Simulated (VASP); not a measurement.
# Ta (P-1) in VASP: notebook, part 2 of 2

VASP 6.6.1.

**4. Single point, PBE (atom 1 moved 0.75 Å)**

File INCAR:

```
SYSTEM = Ta
  PREC = Accurate
  ENCUT = 520
  EDIFF = 1E-7
  ISMEAR = -1
  SIGMA = 0.05
  LREAL = .False.
  LASPH = .True.
  NELM = 60
  ALGO = Normal
  ISIF = 2
  LWAVE = .False.
  LCHARG = .False.
  GGA = PE
  NBANDS = 18
```

File KPOINTS:

```
regular mesh
0
Gamma
  10 10 6
  0 0 0
```

File POSCAR:

```
Ta
1.0
   -1.6512800000      1.6512800000      1.6512800000
    1.6512800000     -1.6512800000      1.6512800000
    3.3025600000      3.3025600000      0.0000000000
Ta
2
Direct
    0.0816489800      0.9304872000      0.9732469900
    0.4183510200      0.5695128000      0.5267530100
```

Potentials or basis: VASP PAW PBE potentials, release 64 (Ta_pv).

Command:

```
$ cat potpaw_PBE.64/Ta_pv/POTCAR > POTCAR
$ mpirun -np 1 vasp_std > vasp.out
```

OUTCAR:

```text
SYSTEM = Ta
   PREC = Accurate
   ENCUT = 520
   EDIFF = 1E-7
   ISMEAR = -1
   LREAL = .False.
   LASPH = .True.
   NELM = 60
   ISIF = 2
   GGA = PE

 ion  position               nearest neighbor table
   1  0.082  0.930  0.973-   2 2.65   2 2.73   2 2.78   2 3.06   2 3.13   2 3.17
   2  0.418  0.570  0.527-   1 2.65   1 2.73   1 2.78   1 3.06   1 3.13   1 3.17

  LATTYP: Found a base centered orthorhombic cell.
 ALAT       =     3.3025600000
 B/A-ratio  =     1.4142135624
 C/A-ratio  =     1.4142135624

  Lattice vectors:

 A1 = (  -1.6512800000,   1.6512800000,   1.6512800000)
 A2 = (   1.6512800000,  -1.6512800000,   1.6512800000)
 A3 = (   3.3025600000,   3.3025600000,   0.0000000000)

Analysis of symmetry for initial positions (statically):
=====================================================================
 Subroutine PRICEL returns:
 Original cell was already a primitive cell.

 Routine SETGRP: Setting up the symmetry group for a
 base centered orthorhombic supercell.

 Subroutine GETGRP returns: Found  2 space group operations
 (whereof  1 operations were pure point group operations)
 out of a pool of  8 trial point group operations.
[... 159 lines left out ...]
  ext. energy  EPLUGINS =         0.00000000
  ---------------------------------------------------
  free energy    TOTEN  =       -22.77423472 eV

  energy without entropy =      -22.75561738  energy(sigma->0) =      -22.76492605

 E-fermi :   5.9252     XC(G=0): -12.5661

 val. band max:        5.9251592432   @ k =   0.4000   0.4000   0.5000
 cond. band min:       5.9269383553   @ k =   0.4000   0.3000   0.3333
 fundamental gap:      0.0017791120
 Fermi energy:         5.9252114231

 k-point     1 :       0.0000    0.0000    0.0000
  band No.  band energies     occupation
      1     -28.8620      2.00000
      2     -27.8518      2.00000
      3     -27.6685      2.00000
      4     -27.5743      2.00000
      5     -27.4589      2.00000
      6     -27.4068      2.00000
[... 481 lines left out ...]
      5     -27.5576      2.00000
      6     -27.5309      2.00000
[... 10 lines left out ...]
     17      11.8949      0.00000
     18      15.4548      0.00000

 [... further k-points ...]
[... 5 lines left out ...]
  --------------------------------------------------------------------------------------
  -------------------------------------------------------------------------------------
  Total        3.6089165      2.3970301      3.4500271      1.0349091     -0.1317193      0.1059295
  in kB      160.5222618    106.6183397    153.4549611     46.0320820     -5.8587896      4.7116745
  external PRESSURE =     140.1985209 kB  Pullay stress =       0.0000000 kB

 VOLUME and BASIS-vectors are now :
 -----------------------------------------------------------------------------
  energy-cutoff  :      520.00
  volume of cell :       36.02
      direct lattice vectors                 reciprocal lattice vectors
    -1.651280000  1.651280000  1.651280000    -0.151397704  0.151397704  0.302795407
     1.651280000 -1.651280000  1.651280000     0.151397704 -0.151397704  0.302795407
     3.302560000  3.302560000  0.000000000     0.151397704  0.151397704  0.000000000

 POSITION                                       TOTAL-FORCE (eV/Angst)
 -----------------------------------------------------------------------------------
      4.61588      1.81254      1.67132         2.739495      0.724842     -0.039231
      1.98924      1.49002      1.63124        -2.739495     -0.724842      0.039231
 -----------------------------------------------------------------------------------
    total drift:                                0.000000      0.000000     -0.000000

  FREE ENERGIE OF THE ION-ELECTRON SYSTEM (eV)
  ---------------------------------------------------
  free  energy   TOTEN  =       -22.7742347235 eV

  energy  without entropy=      -22.7556173775  energy(sigma->0) =      -22.76492605
```

OSZICAR:

```text
N       E                     dE             d eps       ncg     rms          rms(c)
DAV:   1     0.165941472219E+03    0.16594E+03   -0.11983E+04 10944   0.126E+03
DAV:   2    -0.195693571067E+02   -0.18551E+03   -0.18258E+03 13388   0.357E+02
DAV:   3    -0.236303069476E+02   -0.40609E+01   -0.40164E+01 13014   0.496E+01
DAV:   4    -0.236602584089E+02   -0.29951E-01   -0.29919E-01 12594   0.442E+00
DAV:   5    -0.236604759138E+02   -0.21750E-03   -0.21750E-03 12264   0.361E-01    0.199E+01
DAV:   6    -0.229794096713E+02    0.68107E+00   -0.85239E-01 11416   0.790E+00    0.100E+01
DAV:   7    -0.227771450944E+02    0.20226E+00   -0.61640E-01 12382   0.656E+00    0.607E-01
DAV:   8    -0.227748286695E+02    0.23164E-02   -0.91223E-03 12276   0.829E-01    0.313E-01
DAV:   9    -0.227742491946E+02    0.57947E-03   -0.18409E-03 13444   0.381E-01    0.817E-02
DAV:  10    -0.227742330928E+02    0.16102E-04   -0.51411E-05 11880   0.647E-02    0.354E-02
DAV:  11    -0.227742356442E+02   -0.25514E-05   -0.12130E-05 13288   0.346E-02    0.613E-03
DAV:  12    -0.227742348148E+02    0.82943E-06   -0.12249E-06 12014   0.128E-02    0.285E-03
DAV:  13    -0.227742347028E+02    0.11199E-06   -0.16465E-07  6520   0.351E-03    0.280E-04
DAV:  14    -0.227742347235E+02   -0.20757E-07   -0.17085E-08  5718   0.126E-03
   1 F= -.22774235E+02 E0= -.22764926E+02  d E =-.186173E-01
```

Wall time 82 s (1 thread of Intel Xeon Platinum 8488C (Sapphire Rapids), shared host); peak memory 0.28 GiB.

Results:

```yaml
Free_energy: -22.7742 eV
Pressure: 14.0 GPa
Largest_force: 2.834 eV/Å
Band_gap_on_the_k_mesh: none (metal or under the smearing width)
```

Forces in eV/Å, atoms in the order of the input:
```
Ta   2.739  0.725 -0.039
Ta  -2.739 -0.725  0.039
```

Levels at points of the mesh, in eV from the Fermi level:
| k point | band 8 | band 9 | band 10 | band 11 | band 12 | band 13 | band 14 | band 15 |
| --- | --- | --- | --- | --- | --- | --- | --- | --- |
| (0.00, 0.00, 0.00) | -4.88 | -1.83 | -0.60 | 0.23 | 1.55 | 1.87 | 2.22 | 2.53 |
| (0.50, 0.00, 0.00) | -4.09 | -3.09 | -1.28 | -0.31 | 0.83 | 1.31 | 4.20 | 4.59 |
| (0.00, 0.50, 0.00) | -4.04 | -2.97 | -1.34 | -0.48 | 0.75 | 1.31 | 4.04 | 4.80 |
| (0.50, 0.50, 0.00) | -4.19 | -3.38 | -1.82 | 0.30 | 1.29 | 2.93 | 6.05 | 6.59 |
| (0.00, 0.00, 0.50) | -5.78 | -1.82 | -1.71 | -1.34 | 0.77 | 1.70 | 2.02 | 3.42 |
| (0.50, 0.00, 0.50) | -4.46 | -2.44 | -1.35 | 1.08 | 1.34 | 1.87 | 3.43 | 4.37 |
| (0.00, 0.50, 0.50) | -4.51 | -2.44 | -1.34 | 1.12 | 1.30 | 1.96 | 3.50 | 4.22 |
| (0.50, 0.50, 0.50) | -4.16 | -2.52 | -1.23 | -0.20 | 1.71 | 2.39 | 2.45 | 5.66 |

Caveat: forces of over 1 eV/Å show positions far from the minimum, so gaps and moduli don't describe the material at rest. Spin-orbit coupling is left out, which matters for the levels of Ta.
